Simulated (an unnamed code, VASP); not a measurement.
# Al8Si9C9O15 (amorphous Al2O3 against SiC(0001), 8.9 A): VASP beside the unnamed code

One calculation is typed for both programs; each brings its own data sets. How far apart do they land? The cell is taken from a series of runs on this material, whose earlier steps may have relaxed, scaled, displaced or heated it; both programs get it as it stands.

Main program and level: unnamed code; plane waves, with VASP 6.6.1 beside it; PBE.

### Step 1. The starting structure

The cell holds 164 atoms: 36 Si, 36 C, 32 Al and 60 O. Its edges and angles: a = 9.270 Å, b = 10.704 Å, c = 17.553 Å, α = 90.0°, β = 90.0°, γ = 90.0°. It derives from SiC (6 planes of 4H-SiC(0001)). A slab of 6 planes of 4H-SiC(0001) (starting lattice constant a = 3.09 A, c = 10.11 A), 9.27 x 10.70 A in plane. 92 atoms (32 Al, 60 O) packed at random between the slab and its periodic image at 3.05 g/cm^3 (a layer of 10.0 A) and pushed apart as soft spheres. Langevin MD at fixed cell with the MACE-MP-0b2 small potential (Batatia et al., arXiv:2401.00096), steps of 1.5 fs: 0.63 ps at 3000 K with the crystal held, 3000 to 1100 K in 1.8 ps with the crystal held, 1100 to 300 K in 0.9 ps with its inner planes held; soft walls kept the melt out of the crystal while it was held. Then all atoms and the cell's height relaxed. The structure's axis is c.

### Step 2. The unnamed code: single point, PBE

The unnamed code runs on its default PAW (the set named soft_2) files.

A single point takes one fixed geometry, so differences don't come from the geometry; what else differs is listed under the comparison.

input.yaml reads:

```yaml
crystal:
  lattice:
    - [9.27, 0.0, 0.0]
    - [0.0, 10.70407, 0.0]
    - [0.0, 0.0, 17.55284]
  atoms:
    - { symbol: Si, position: [0.00015, 0.9875, 0.04502] }
    - { symbol: Si, position: [0.00262, 0.00394, 0.33612] }
    - { symbol: Si, position: [0.00429, 0.16082, 0.18877] }
    - { symbol: C, position: [0.00121, 0.99538, 0.22729] }
    - { symbol: C, position: [0.00639, 0.15718, 0.07958] }
    - { symbol: C, position: [0.16238, 0.08827, 0.37408] }
    - { symbol: Si, position: [0.17467, 0.24124, 0.04279] }
    - { symbol: Si, position: [0.16859, 0.25114, 0.33449] }
    - { symbol: Si, position: [0.17031, 0.41194, 0.18946] }
    - { symbol: C, position: [0.16973, 0.24451, 0.22331] }
    - { symbol: C, position: [0.17135, 0.40865, 0.08093] }
    - { symbol: C, position: [0.00082, 0.3311, 0.36076] }
    - { symbol: Si, position: [0.00161, 0.48751, 0.0431] }
    - { symbol: Si, position: [0.01141, 0.49586, 0.33474] }
    - { symbol: Si, position: [0.00584, 0.66194, 0.19122] }
    - { symbol: C, position: [0.0036, 0.49672, 0.22504] }
    - { symbol: C, position: [0.00673, 0.65489, 0.08311] }
    - { symbol: C, position: [0.17386, 0.58258, 0.37047] }
    - { symbol: Si, position: [0.17132, 0.73723, 0.04328] }
    - { symbol: Si, position: [0.17829, 0.74799, 0.33807] }
    - { symbol: Si, position: [0.16808, 0.9113, 0.191] }
    - { symbol: C, position: [0.17001, 0.74685, 0.22816] }
    - { symbol: C, position: [0.16783, 0.90458, 0.08212] }
    - { symbol: C, position: [0.00475, 0.83378, 0.37902] }
    - { symbol: Si, position: [0.33151, 0.9853, 0.03807] }
    - { symbol: Si, position: [0.32442, 0.00178, 0.33429] }
    - { symbol: Si, position: [0.3346, 0.16045, 0.18772] }
    - { symbol: C, position: [0.33323, 0.99701, 0.22562] }
    - { symbol: C, position: [0.33776, 0.15385, 0.0783] }
    - { symbol: C, position: [0.49604, 0.08301, 0.37317] }
[... 128 atom lines left out ...]
    - { symbol: O, position: [0.82205, 0.81752, 0.59041] }
    - { symbol: O, position: [0.49113, 0.8655, 0.8231] }
    - { symbol: O, position: [0.41217, 0.69828, 0.66773] }
    - { symbol: O, position: [0.43051, 0.5534, 0.81738] }
    - { symbol: O, position: [0.87946, 0.96964, 0.71819] }
    - { symbol: O, position: [0.57662, 0.26728, 0.56783] }
kpoints:
  mp_grid: { grid: [1, 1, 1] }
hamiltonian:
  xc: pbe
scf:
  occupations: { method: fermi_dirac, width: 0.025 }
output:
  forces: true
```

Run with:

```console
$ dft run input.yaml --threads 4 --pin off --max-ram 15872MiB --backend cpu --events-out ev --progress --plain --runs-dir out
```

Numbers of over 12 decimals in the logs are rounded to 6 here.

Log:

```text
Engine: dft, aarch64-unknown-linux-gnu
Pseudopotentials: kind: paw
Pseudopotential: Si, paw, valence charge 4, recommended cutoff 420 eV (normal), Si.paw
Pseudopotential: C, paw, valence charge 4, recommended cutoff 420 eV (normal), C.paw
Pseudopotential: Al, paw, valence charge 3, recommended cutoff 420 eV (normal), Al.paw
Pseudopotential: O, paw, valence charge 6, recommended cutoff 420 eV (normal), O.paw
Functional definition: PBE
  parameter kappa = 0.804
  parameter beta = 0.066725
  exchange = pbe_x(kappa = kappa, mu = beta*pi^2/3)
  correlation = pbe_c(beta = beta)
Crystal: 164 atoms, lattice volume = 1741.711 Å³
Basis set: ecut = 420 eV, 34079 PW (Γ), exchange–correlation on 128×144×240 points (8 copies of the dense FFT grid, shifted against one another)
Bands: 536, of which v1, the nominal top of the filled ones, is band 372 counted from 1 (371 counted from 0)
Symmetry: 1 space group operations
Space group: P1 (ITA 1), of the structure as read, at distance tolerance 1.2e-4 Å
k-points: 1
Non-local potential: Si, projectors of the file, l = 0: 2, l = 1: 2, l = 2: 2
Non-local potential: C, projectors of the file, l = 0: 2, l = 1: 2, l = 2: 1
Non-local potential: Al, projectors of the file, l = 0: 2, l = 1: 2, l = 2: 1
Non-local potential: O, projectors of the file, l = 0: 2, l = 1: 2, l = 2: 1
PAW form: soft (Blöchl's): semilocal exchange-correlation on the pseudo side does not see the compensation charge
PAW one-centre angular grid: Si, 110 points (default); XC on 64 Gauss nodes
PAW one-centre angular grid: C, 110 points (default); XC on 64 Gauss nodes
PAW one-centre angular grid: Al, 110 points (default); XC on 64 Gauss nodes
PAW one-centre angular grid: O, 110 points (default); XC on 64 Gauss nodes
Initial density: superposition of atomic densities (neutral atoms: chi_scale 0, normalization atom), corrected by the library's trained network
Initial wavefunctions: pseudopotential atomic-orbital guess
Functional: x = pbe(κ = 0.804, μ = 0.219515), c = pbe(β = 0.066725)
SCF iter   1: F=—  HF=-83267.339355 eV  |F-HF|=—  |Δ(HF+E_count)|=         —  Δρ=1.86e-2  dr2=3.97e1  ethr=1.77e-3  ⟨swp⟩=6.0  Hψ=2427  notcnv=0  defer=90
preconditioner: auto → LDOS  [insulator: Δε(μ)=0.107 eV  Ē_g=13.746 eV  σ=0.025 eV  W_gap=0.79  n_scr=390 (ndim 8)  ℏωp=24.3 eV  f_vac=0.012  D(μ)=15.36/eV (n_scr^D=56)  ε∞_Penn≈4.1  β→1.0]
SCF iter   2: F=—  HF=-83277.859741 eV  |F-HF|=—  |Δ(HF+E_count)|=    1.05e1  Δρ=5.18e-2  dr2=2.50e2  ethr=1.77e-3  ⟨swp⟩=2.0  Hψ=753  notcnv=0  defer=151  recentre
SCF iter   3: F=—  HF=-83265.992363 eV  |F-HF|=—  |Δ(HF+E_count)|=    1.19e1  Δρ=1.33e-2  dr2=1.87e1  ethr=1.77e-3  ⟨swp⟩=2.0  Hψ=702  notcnv=0  defer=122
SCF iter   4: F=—  HF=-83264.949264 eV  |F-HF|=—  |Δ(HF+E_count)|=    1.04e0  Δρ=8.28e-3  dr2=6.65e0  ethr=1.77e-3  ⟨swp⟩=1.0  Hψ=496  notcnv=0  defer=26
automatic band count: iteration 4 solves 431 bands in place of 536: the levels show a gap, and the empty bands left out lie too high to hold charge; the band table lists the bands solved (type scf.n_extra_bands for more)
SCF iter   5: F=—  HF=-83264.821201 eV  |F-HF|=—  |Δ(HF+E_count)|=   1.28e-1  Δρ=1.54e-2  dr2=1.34e1  ethr=8.94e-4  ⟨swp⟩=3.0  Hψ=872  notcnv=0  defer=152
automatic band count: iteration 5 solves 536 bands in place of 431: the levels no longer show a gap clear of their residuals, so the SCF keeps every band
SCF iter   6: F=—  HF=-83264.635373 eV  |F-HF|=—  |Δ(HF+E_count)|=   1.86e-1  Δρ=1.09e-2  dr2=5.54e0  ethr=8.94e-4  ⟨swp⟩=1.0  Hψ=617  notcnv=0  defer=152
SCF iter   7: F=—  HF=-83264.570564 eV  |F-HF|=—  |Δ(HF+E_count)|=   6.48e-2  Δρ=1.05e-2  dr2=6.74e0  ethr=7.45e-4  ⟨swp⟩=1.0  Hψ=382  notcnv=0  defer=153
SCF iter   8: F=—  HF=-83264.475994 eV  |F-HF|=—  |Δ(HF+E_count)|=   9.46e-2  Δρ=4.70e-3  dr2=9.31e-1  ethr=7.45e-4  ⟨swp⟩=1.0  Hψ=382  notcnv=0  defer=153
SCF iter   9: F=—  HF=-83264.457696 eV  |F-HF|=—  |Δ(HF+E_count)|=   1.83e-2  Δρ=4.42e-3  dr2=1.22e0  ethr=1.25e-4  ⟨swp⟩=1.0  Hψ=382  notcnv=0  defer=154
SCF iter  10: F=—  HF=-83264.436006 eV  |F-HF|=—  |Δ(HF+E_count)|=   2.17e-2  Δρ=1.79e-3  dr2=1.13e-1  ethr=1.25e-4  ⟨swp⟩=1.0  Hψ=382  notcnv=0  defer=154
SCF iter  11: F=—  HF=-83264.435079 eV  |F-HF|=—  |Δ(HF+E_count)|=   9.27e-4  Δρ=9.45e-4  dr2=2.36e-2  ethr=1.52e-5  ⟨swp⟩=1.0  Hψ=382  notcnv=0  defer=154
SCF iter  12: F=—  HF=-83264.435033 eV  |F-HF|=—  |Δ(HF+E_count)|=   4.57e-5  Δρ=8.33e-4  dr2=2.94e-2  ethr=3.17e-6  ⟨swp⟩=2.0  Hψ=392  notcnv=0  defer=154
SCF iter  13: F=—  HF=-83264.434415 eV  |F-HF|=—  |Δ(HF+E_count)|=   6.19e-4  Δρ=3.98e-4  dr2=3.91e-3  ethr=3.17e-6  ⟨swp⟩=1.0  Hψ=382  notcnv=0  defer=154
SCF iter  14: F=—  HF=-83264.434238 eV  |F-HF|=—  |Δ(HF+E_count)|=   1.76e-4  Δρ=2.41e-4  dr2=1.14e-3  ethr=5.25e-7  ⟨swp⟩=2.0  Hψ=384  notcnv=0  defer=154
[...]
Σ components = -83264.435313   (vs F -83264.435313, Δ=0.00e0)
--- Forces (eV/Å), atoms counted from 1 ---
  atom   1  Si     0.33721515     0.16867985    -0.04279262
  atom   2  Si     0.39873636     0.05404197    -0.35037261
  atom   3  Si    -0.03490777     0.02942299    -0.75164403
  atom   4  C     -0.20331944    -0.00282268     0.51797358
  atom   5  C      0.10910880    -0.03237531     0.41830736
  atom   6  C     -0.09039657     0.14427798    -0.04749593
  atom   7  Si     0.16346052     0.03041967    -0.55829904
  atom   8  Si     0.14569909    -0.37237955     0.16558475
  atom   9  Si     0.06060613    -0.03630349    -0.62609235
  atom  10  C     -0.05306106     0.39291157     0.42939273
  atom  11  C     -0.01356049     0.01514568     0.47045355
  atom  12  C      0.26221584     0.23743968    -0.11112244
  atom  13  Si     0.04789147    -0.13349460    -0.58068653
  atom  14  Si     0.56853219     0.34681562     0.00994139
  atom  15  Si     0.06519942     0.17889812    -0.61697886
  atom  16  C     -0.19170449    -0.43072828     0.50453988
  atom  17  C      0.06763989    -0.06480126     0.32869990
  atom  18  C     -0.17111881     0.10746269     0.13822542
  atom  19  Si     0.02120587    -0.04225536    -0.68063767
  atom  20  Si     0.11072686    -0.29544992    -0.27056908
  atom  21  Si     0.11980109    -0.09747077    -0.81230617
  atom  22  C     -0.04255909     0.02913695     0.45798050
  atom  23  C     -0.18869565     0.06772802     0.36759658
  atom  24  C     -0.05419884     0.29008550     1.28494875
[...]
atom 157  O     -0.01883286    -0.07061417     0.03166046
  atom 158  O      0.00474274     0.09588020    -0.11976259
  atom 159  O      0.06277391     0.01703133    -0.36613124
  atom 160  O     -0.07077218    -0.11926475     0.14229159
  atom 161  O     -0.14316727     0.03411850    -0.15650581
  atom 162  O     -0.26994754    -0.06717179     0.18196442
  atom 163  O     -0.03069353     0.02529551     0.08117971
  atom 164  O     -0.16486829    -0.12379278    -0.32937422
  max |Σ_I F_I| component: 4.18e-4 eV/Å
```

Wall time 55 s (4 threads of Arm Neoverse V1, shared host); peak memory 2.6 GiB.

### Step 3. VASP: single point, PBE

The same cell, functional, mesh and smearing now go to VASP, with its own data sets.

Lines of VASP's logs that name or quote its potential files are left out.

INCAR reads:

```
SYSTEM = Al8Si9C9O15
PREC = Accurate
ENCUT = 520
EDIFF = 1E-06
NELM = 120
ISMEAR = -1
SIGMA = 0.025
LREAL = Auto
ALGO = Normal
GGA = PE
NBANDS = 486
LORBIT = 11
LWAVE = .FALSE.
LCHARG = .FALSE.
ISIF = 2
LASPH = .TRUE.
GGA_COMPAT = .FALSE.
```

POSCAR reads:

```
Al8Si9C9O15
1.0
    9.2700000000      0.0000000000      0.0000000000
    0.0000000000     10.7040700000      0.0000000000
    0.0000000000      0.0000000000     17.5528400000
Si C Al O
36 36 32 60
Direct
    0.0001500000      0.9875000000      0.0450200000
    0.0026200000      0.0039400000      0.3361200000
    0.0042900000      0.1608200000      0.1887700000
    0.1746700000      0.2412400000      0.0427900000
    0.1685900000      0.2511400000      0.3344900000
    0.1703100000      0.4119400000      0.1894600000
    0.0016100000      0.4875100000      0.0431000000
    0.0114100000      0.4958600000      0.3347400000
    0.0058400000      0.6619400000      0.1912200000
    0.1713200000      0.7372300000      0.0432800000
    0.1782900000      0.7479900000      0.3380700000
    0.1680800000      0.9113000000      0.1910000000
    0.3315100000      0.9853000000      0.0380700000
    0.3244200000      0.0017800000      0.3342900000
    0.3346000000      0.1604500000      0.1877200000
    0.5042300000      0.2396500000      0.0444700000
    0.4944000000      0.2492900000      0.3317000000
    0.5006500000      0.4108600000      0.1885900000
    0.3376700000      0.4942200000      0.0448000000
    0.3344700000      0.4971400000      0.3336700000
    0.3367400000      0.6638300000      0.1904400000
    0.5104100000      0.7455600000      0.0454200000
    0.5000500000      0.7536900000      0.3337300000
    0.4993100000      0.9133800000      0.1899400000
    0.6673900000      0.9956600000      0.0454600000
    0.6623200000      0.0027000000      0.3318100000
    0.6683100000      0.1618200000      0.1896500000
    0.8385200000      0.2422700000      0.0477000000
    0.8394900000      0.2542400000      0.3273400000
    0.8379600000      0.4132800000      0.1873100000
[... 128 atom lines left out ...]
    0.8220500000      0.8175200000      0.5904100000
    0.4911300000      0.8655000000      0.8231000000
    0.4121700000      0.6982800000      0.6677300000
    0.4305100000      0.5534000000      0.8173800000
    0.8794600000      0.9696400000      0.7181900000
    0.5766200000      0.2672800000      0.5678300000
```

KPOINTS reads:

```
Automatic mesh
0
Gamma
1 1 1
0 0 0
```

Potentials, in the order of the species: Si, C, Al and O (PBE family, release 64).

Run with:

```console
$ export OMP_NUM_THREADS=3
$ mpirun -np 1 vasp_gam
```

Log:

```text
[banner, memory and clock lines left out]
running    1 mpi-ranks, on    1 nodes
[...]
Offloading initialized ...    1 GPUs detected
[...]
LDA part: xc-table for (Slater+PW92), standard interpolation
 POSCAR, INCAR and KPOINTS ok, starting setup
[...]
entering main loop
       N       E                     dE             d eps       ncg     rms          rms(c)
DAV:   1     0.569245389793E+04    0.56925E+04   -0.42087E+05   972   0.150E+03
DAV:   2    -0.776490677295E+03   -0.64689E+04   -0.61847E+04  1202   0.338E+02
DAV:   3    -0.133380621111E+04   -0.55732E+03   -0.55032E+03  1168   0.101E+02
DAV:   4    -0.134608017059E+04   -0.12274E+02   -0.12214E+02  1152   0.165E+01
[...]
DAV:  29    -0.119054163831E+04    0.35297E-06   -0.53851E-05  1192   0.816E-03    0.127E-02
DAV:  30    -0.119054163849E+04   -0.18467E-06   -0.14066E-05   944   0.465E-03    0.641E-03
DAV:  31    -0.119054163833E+04    0.16066E-06   -0.29531E-06   632   0.256E-03
   1 F= -.11905416E+04 E0= -.11904686E+04  d E =-.146032E+00
```

OUTCAR, selected parts (step 3):

```text
  FREE ENERGIE OF THE ION-ELECTRON SYSTEM (eV)
  ---------------------------------------------------
  free  energy   TOTEN  =     -1190.5416383328 eV

  energy  without entropy=    -1190.3956063168  energy(sigma->0) =    -1190.46862232
```

The run ends at a pressure of 0.67 GPa, with forces up to 1.8 eV/Å.

### Step 4. Differences

Known differences besides the potentials themselves: the cutoff is 420 eV in the unnamed code and 520 eV in VASP (PREC = Accurate, projectors in real space). Total energies have different zeros and are not compared.

Forces on 9 of the 164 atoms, those with the largest forces and the largest differences (eV/Å; atoms numbered as in POSCAR):

| atom | unnamed code x, y, z | VASP x, y, z |
| --- | --- | --- |
| C48 | -0.054, 0.290, 1.285 | -0.058, 0.280, 1.091 |
| C63 | -0.378, -0.084, 1.237 | -0.355, -0.112, 1.039 |
| C69 | -0.273, -0.035, 1.097 | -0.239, -0.007, 0.884 |
| C72 | 0.440, -0.014, 1.710 | 0.422, -0.032, 1.524 |
| Al96 | 0.023, -0.552, 1.693 | 0.014, -0.544, 1.690 |
| Al102 | -0.140, 0.430, 1.215 | -0.152, 0.431, 1.185 |
| O115 | -0.359, 0.019, -0.988 | -0.355, 0.016, -0.762 |
| O120 | -0.102, -0.140, -1.226 | -0.127, -0.092, -1.015 |
| O128 | 0.310, -0.131, -1.652 | 0.325, -0.099, -1.437 |

The forces differ by 42 meV/Å r.m.s., which is 13.2 % of the r.m.s. force of 0.318 eV/Å (both taken over all components).

### Step 5. Summary of results

- r.m.s. force difference (single point, PBE): 13 % of the r.m.s. force

The r.m.s. force difference is 13 % of the r.m.s. force (single point, PBE), beyond the 3 % picked in this series as the mark of a large difference. What causes the difference of the single point, PBE pair stays open here. Such differences can come from data sets, numerical settings and the points named under the comparisons, not from the functional's error against experiment.

[Lines on the potential files, build, host, timing and source positions are cut from VASP's logs without a mark.]

[Logs are printed without paths, hosts, clocks, repeated set-up lines and the standing remarks that a program may print on its own settings, such as how far it seeks lower states.]

[Hosts, paths, dates, database ids (printed as entryN), source tags and the programs' standing remarks are cut or masked in the printed files.]

[VASP runs that did not converge can be left out without a line of their own.]
